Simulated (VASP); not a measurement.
# YGa (Cmcm) in VASP: further runs

Runs on YGa. Level: r2SCAN. Tasks: single point.

All numbers are computed with VASP 6.6.1; they aren't measurements. Logs are shortened: lines on timing, memory, paths and dates and some standing lists are left out, and cuts for length are marked.

## Step 1: The cell of the first run

It takes space group Cmcm (No. 63, orthorhombic). The conventional cell has a = 4.400 Å, b = 10.983 Å, c = 4.118 Å, α = 90.00°, β = 90.00°, γ = 90.00°. Y (site symmetry m2m) has 7 Ga at 3.09 to 3.21 Å and 8 Y at 3.66 to 4.12 Å within 4.2 Å. Ga (site symmetry m2m) has 2 Ga at 2.63 Å and 7 Y at 3.09 to 3.21 Å within 3.5 Å.

## Step 2: Single point, r2SCAN

POSCAR reads:

```
YGa
1.0
    2.2000115100     -5.4915502500      0.0000000000
    2.2000115100      5.4915502500      0.0000000000
    0.0000000000      0.0000000000      4.1181276800
Y Ga
2 2
Direct
    0.8624191384      0.1375808616      0.2500000000
    0.1375808616      0.8624191384      0.7500000000
    0.5746989601      0.4253010399      0.2500000000
    0.4253010399      0.5746989601      0.7500000000
```

INCAR.step1 reads:

```
  PREC = Accurate
  ENCUT = 520
  ISMEAR = -1
  SIGMA = 0.1
  LREAL = F
  LASPH = T
  NELM = 80
  NBANDS = 32
  GGA = PE
  ALGO = Normal
  EDIFF = 1E-4
  LWAVE = T
  LCHARG = F
```

INCAR.step2 reads:

```
  PREC = Accurate
  ENCUT = 520
  EDIFF = 1E-6
  ISMEAR = -1
  SIGMA = 0.1
  LREAL = F
  LASPH = T
  NELM = 80
  ALGO = Normal
  ISIF = 2
  LWAVE = F
  LCHARG = F
  METAGGA = R2SCAN
  LMIXTAU = T
  NBANDS = 32
  ISTART = 1
```

KPOINTS reads:

```
regular mesh
0
Gamma
  8 8 8
```

Potentials or basis: VASP PAW PBE potentials, release 64 (Y_sv, Ga_d).

Launch:

```console
> cat potpaw_PBE.64/Y_sv/POTCAR potpaw_PBE.64/Ga_d/POTCAR > POTCAR
> cp INCAR.step1 INCAR
> mpirun -np 1 vasp_std > vasp.out
> cp INCAR.step2 INCAR
> mpirun -np 1 vasp_std > vasp.out
```

OUTCAR:

```text
PREC = Accurate
   ENCUT = 520
   EDIFF = 1E-6
   ISMEAR = -1
   LREAL = F
   LASPH = T
   NELM = 80
   ISIF = 2
   METAGGA = R2SCAN
   ISTART = 1

 ion  position               nearest neighbor table
   1  0.862  0.138  0.250-   4 3.09   4 3.09   4 3.09   4 3.09   3 3.16   3 3.21   3 3.21   2 3.66
                             2 3.66   2 3.90   2 3.90   2 3.90   2 3.90
   2  0.138  0.862  0.750-   3 3.09   3 3.09   3 3.09   3 3.09   4 3.16   4 3.21   4 3.21   1 3.66
                             1 3.66   1 3.90   1 3.90   1 3.90   1 3.90
   3  0.575  0.425  0.250-   4 2.63   4 2.63   2 3.09   2 3.09   2 3.09   2 3.09   1 3.16   1 3.21
                             1 3.21
   4  0.425  0.575  0.750-   3 2.63   3 2.63   1 3.09   1 3.09   1 3.09   1 3.09   2 3.16   2 3.21
                             2 3.21

  LATTYP: Found a base centered orthorhombic cell.
 ALAT       =     4.4000230200
 B/A-ratio  =     2.4961461452
 C/A-ratio  =     0.9359332125

  Lattice vectors:

 A1 = (   2.2000115100,  -5.4915502500,   0.0000000000)
 A2 = (   2.2000115100,   5.4915502500,   0.0000000000)
 A3 = (   0.0000000000,   0.0000000000,   4.1181276800)

Analysis of symmetry for initial positions (statically):
=====================================================================
 Subroutine PRICEL returns:
 Original cell was already a primitive cell.

 Routine SETGRP: Setting up the symmetry group for a
 base centered orthorhombic supercell.

 Subroutine GETGRP returns: Found  8 space group operations
 (whereof  4 operations were pure point group operations)
 out of a pool of  8 trial point group operations.

The static configuration has the point symmetry C_2h.
 The point group associated with its full space group is D_2h.

Analysis of symmetry for dynamics (positions and initial velocities):
=====================================================================
 Subroutine PRICEL returns:
 Original cell was already a primitive cell.

 Routine SETGRP: Setting up the symmetry group for a
 base centered orthorhombic supercell.

 Subroutine GETGRP returns: Found  8 space group operations
 (whereof  4 operations were pure point group operations)
 out of a pool of  8 trial point group operations.

The dynamic configuration has the point symmetry C_2h.
 The point group associated with its full space group is D_2h.

 Subroutine INISYM returns: Found  8 space group operations
 (whereof  4 operations are pure point group operations),
 and found     1 'primitive' translations

----------------------------------------------------------------------------------------

                                     Primitive cell
[... 98 lines left out ...]
   NSW    =      0    number of steps for IOM
   IBRION =     -1    ionic relax: 0-MD 1-quasi-New 2-CG
   NFREE  =      0    steps in history (QN), initial steepest desc. (CG)
   ISIF   =      2    stress and relaxation
   ISYM   =      2    0-nonsym 1-usesym 2-fastsym
   POTIM  = 0.5000    time-step for ionic-motion
   TEBEG  =    0.0;   TEEND  =   0.0 temperature during run
   PSTRESS=    0.0 pullay stress
   NELECT =      48.0000    total number of electrons
   NUPDOWN=      -1.0000    fix difference up-down
   EMIN   =  10.00;   EMAX   =-10.00  energy-range for DOS
   EFERMI =   0.00;   METHOD = LEGACY
   ISMEAR =    -1;   SIGMA  =   0.10  broadening in eV -4-tet -1-fermi 0-gaus
   EFERMI_NEDOS =   21; number of points for ismear=-14 and -15
   IALGO  =     38    algorithm
   IMIX   =      4    mixing-type and parameters
     AMIX     =   0.40;   BMIX     =  1.00
     AMIX_MAG =   1.60;   BMIX_MAG =  1.00
  volume/ion in A,a.u.               =      24.88       167.88
  Fermi-wavevector in a.u.,A,eV,Ry     =   1.283922  2.426261 22.428605  1.648456
  Thomas-Fermi vector in A             =   2.416146
   LORBIT       =      0    0 simple, 1 ext, 2 COOP (PROOUT), +10 PAW based schemes
   METAGGA = R2SCAN    functional components
   LHFCALC =     F    Hartree Fock is set to
   AEXX    =    0.0000 exact exchange contribution
   IVDW    =     0    specifies the selected vdW correction
   LEPSILON=     F    determine dielectric tensor
   LRPA    =     F    only Hartree local field effects (RPA)
 non-spin polarized calculation
  energy-cutoff  :      520.00
  volume of cell :       99.51
 maximum number of plane-waves:      2704
 NGX is ok and might be reduce to    48
   NGX = 21   NGY = 21   NGZ = 15

 number of electron      48.0000003 magnetization

 Free energy of the ion-electron system (eV)
  ---------------------------------------------------
  ext. energy  EPLUGINS =         0.00000000
  ---------------------------------------------------
  free energy    TOTEN  =       -66.56745190 eV

  energy without entropy =      -66.47593328  energy(sigma->0) =      -66.52169259

 E-fermi :   3.8604     XC(G=0): -10.8958

 val. band max:        3.8585453614   @ k =  -0.3750   0.3750   0.2500
 cond. band min:       3.8703583276   @ k =  -0.3750   0.1250   0.3750
 fundamental gap:      0.0118129662
 Fermi energy:         3.8603947875

 k-point     1 :       0.0000    0.0000    0.0000
  band No.  band energies     occupation
      1     -40.3925      2.00000
      2     -40.3591      2.00000
      3     -19.8458      2.00000
      4     -19.7167      2.00000
      5     -19.6904      2.00000
      6     -19.6801      2.00000
[... 829 lines left out ...]
     31       8.3108      0.00000
     32       8.6918      0.00000

 [... further k-points ...]

------------------------ aborting loop because EDIFF is reached ----------------------------------------

  FORCE on cell =-STRESS in cart. coord.  units (eV):
  Direction    XX          YY          ZZ          XY          YZ          ZX
  --------------------------------------------------------------------------------------
  -------------------------------------------------------------------------------------
  Total       -1.6477258     -1.5906618     -1.6018014      0.0000000     -0.0000000      0.0000000
  in kB      -26.5305229    -25.6117184    -25.7910808      0.0000000     -0.0000000      0.0000000
  external PRESSURE =     -25.9777740 kB  Pullay stress =       0.0000000 kB

 VOLUME and BASIS-vectors are now :
 -----------------------------------------------------------------------------
  energy-cutoff  :      520.00
  volume of cell :       99.51
      direct lattice vectors                 reciprocal lattice vectors
     2.200011510 -5.491550250  0.000000000     0.227271538 -0.091048971  0.000000000
     2.200011510  5.491550250  0.000000000     0.227271538  0.091048971  0.000000000
     0.000000000  0.000000000  4.118127680     0.000000000  0.000000000  0.242828799

 POSITION                                       TOTAL-FORCE (eV/Angst)
 -----------------------------------------------------------------------------------
      2.20001     -3.98049      1.02953         0.000000      0.003494     -0.000000
      2.20001      3.98049      3.08860         0.000000     -0.003494      0.000000
      2.20001     -0.82043      1.02953         0.000000      0.002088     -0.000000
      2.20001      0.82043      3.08860         0.000000     -0.002088      0.000000
 -----------------------------------------------------------------------------------
    total drift:                                0.000000      0.000000     -0.000000

  FREE ENERGIE OF THE ION-ELECTRON SYSTEM (eV)
  ---------------------------------------------------
  free  energy   TOTEN  =       -66.5674518956 eV

  energy  without entropy=      -66.4759332783  energy(sigma->0) =      -66.52169259
```

OUTCAR.step1:

```text
PREC = Accurate
   ENCUT = 520
   ISMEAR = -1
   LREAL = F
   LASPH = T
[... 1075 lines left out ...]
      2.20001     -3.98049      1.02953         0.000000      0.098526     -0.000000
      2.20001      3.98049      3.08860         0.000000     -0.098526      0.000000
      2.20001     -0.82043      1.02953         0.000000     -0.137487      0.000000
      2.20001      0.82043      3.08860         0.000000      0.137487     -0.000000
 -----------------------------------------------------------------------------------
    total drift:                                0.000000      0.000000     -0.000000

  FREE ENERGIE OF THE ION-ELECTRON SYSTEM (eV)
  ---------------------------------------------------
  free  energy   TOTEN  =       -21.3960135396 eV

  energy  without entropy=      -21.2879695495  energy(sigma->0) =      -21.34199154
```

OSZICAR.step1:

```text
N       E                     dE             d eps       ncg     rms          rms(c)
DAV:   1     0.386904490161E+03    0.38690E+03   -0.22701E+04  7016   0.211E+03
DAV:   2     0.247422431773E+02   -0.36216E+03   -0.34774E+03  7160   0.531E+02
DAV:   3    -0.185544637818E+02   -0.43297E+02   -0.42225E+02  8552   0.136E+02
DAV:   4    -0.228245438702E+02   -0.42701E+01   -0.42359E+01 11096   0.309E+01
DAV:   5    -0.229528226867E+02   -0.12828E+00   -0.12821E+00  9192   0.507E+00    0.352E+01
DAV:   6    -0.215427832635E+02    0.14100E+01   -0.24607E+00  8328   0.622E+00    0.242E+01
DAV:   7    -0.214759992042E+02    0.66784E-01   -0.28477E+00  8992   0.841E+00    0.622E+00
DAV:   8    -0.214039011910E+02    0.72098E-01   -0.77133E-01  8064   0.333E+00    0.233E+00
DAV:   9    -0.213968047001E+02    0.70965E-02   -0.90435E-02  8832   0.188E+00    0.699E-01
DAV:  10    -0.213974940249E+02   -0.68932E-03   -0.24036E-02  8848   0.708E-01    0.585E-01
DAV:  11    -0.213959833439E+02    0.15107E-02   -0.54530E-03  7216   0.327E-01    0.171E-01
DAV:  12    -0.213960135396E+02   -0.30196E-04   -0.72810E-04  7920   0.115E-01
   1 F= -.21396014E+02 E0= -.21341992E+02  d E =-.108044E+00
```

It took 50 min on 1 thread of Intel Xeon 8259CL, shared host; peak memory 0.51 GiB.

Results:

```yaml
Free_energy: -66.5675 eV
Pressure: -2.6 GPa
Largest_force: 0.003 eV/Å
Band_gap_on_the_k_mesh: zero (bands 24 and 25 overlap by 0.95 eV)
```

Forces on the atoms (eV/Å):
```
Y    0.000  0.003  0.000
Y    0.000 -0.003  0.000
Ga   0.000  0.002  0.000
Ga   0.000 -0.002  0.000
```

Caveat: the PAW data sets were made with another functional, which shifts forces and pressure a little.

## Step 3: Single point, r2SCAN

This run uses another cell than the first one, of 25.35 Å³/atom.

POSCAR reads:

```
YGa
1.0
    2.2140247000     -5.5265292200      0.0000000000
    2.2140247000      5.5265292200      0.0000000000
    0.0000000000      0.0000000000      4.1443585000
Y Ga
2 2
Direct
    0.8629947851      0.1370052149      0.2500000000
    0.1370052149      0.8629947851      0.7500000000
    0.5745848545      0.4254151455      0.2500000000
    0.4254151455      0.5745848545      0.7500000000
```

INCAR.step1 reads:

```
SYSTEM = YGa
PREC = Accurate ; ENCUT = 520
ISMEAR = -1 ; SIGMA = 0.1
LREAL = .False. ; LASPH = .True.
NELM = 100 ; NBANDS = 32
GGA = PE ; ALGO = Normal
EDIFF = 1E-4 ; LWAVE = .True.
LCHARG = .False.
```

INCAR.step2 reads:

```
SYSTEM = YGa
PREC = Accurate ; ENCUT = 520
EDIFF = 1E-6 ; ISMEAR = -1
SIGMA = 0.1 ; LREAL = .False.
LASPH = .True. ; NELM = 100
ALGO = Normal ; ISIF = 2
LWAVE = .False. ; LCHARG = .True.
METAGGA = R2SCAN ; LMIXTAU = .True.
LELF = .True. ; LVHAR = .True.
NBANDS = 32 ; ISTART = 1
```

KPOINTS reads:

```
regular mesh
0
Gamma
  8 8 8
  0 0 0
```

Potentials or basis: VASP PAW PBE potentials, release 64 (Y_sv, Ga_d).

Launch:

```console
> cat potpaw_PBE.64/Y_sv/POTCAR potpaw_PBE.64/Ga_d/POTCAR > POTCAR
> cp INCAR.step1 INCAR
> mpirun -np 1 vasp_std > vasp.out
> cp INCAR.step2 INCAR
> mpirun -np 1 vasp_std > vasp.out
```

Wall time 33 min (1 thread of Intel Xeon 8259CL, shared host); peak memory 0.52 GiB.

Results (log left out):

* Free energy: -66.5294 eV
* Pressure: -3.7 GPa
* Largest force: 0.003 eV/Å
* Band gap on the k mesh: zero (bands 24 and 25 overlap by 0.95 eV)

Forces in eV/Å, atoms in the order of the input:
```
Y    0.000  0.003  0.000
Y    0.000 -0.003  0.000
Ga   0.000  0.002  0.000
Ga   0.000 -0.002  0.000
```

Stress tensor (GPa, compression positive):
```
-3.78  0.00  0.00
 0.00 -3.70  0.00
 0.00  0.00 -3.71
```

Levels at points of the mesh, in eV from the Fermi level:
| k point | band 22 | band 23 | band 24 | band 25 | band 26 | band 27 |
| --- | --- | --- | --- | --- | --- | --- |
| (0.00, 0.00, 0.00) | -0.75 | -0.24 | 0.13 | 0.90 | 1.51 | 1.96 |
| (0.50, 0.00, 0.00) | -1.98 | -0.79 | -0.59 | 1.15 | 1.59 | 2.59 |
| (0.50, 0.50, 0.00) | -0.47 | -0.18 | -0.17 | 0.30 | 2.04 | 2.38 |
| (0.00, 0.00, 0.50) | -1.49 | -0.71 | -0.71 | -0.22 | -0.22 | 3.72 |
| (0.50, 0.00, 0.50) | -1.77 | -1.10 | -1.10 | 0.05 | 0.05 | 3.60 |
| (0.50, 0.50, 0.50) | -2.84 | -0.21 | -0.21 | 0.82 | 0.82 | 2.33 |

Caveat: the cell stands under tension; the PAW data sets were made with another functional, which shifts forces and pressure a little.
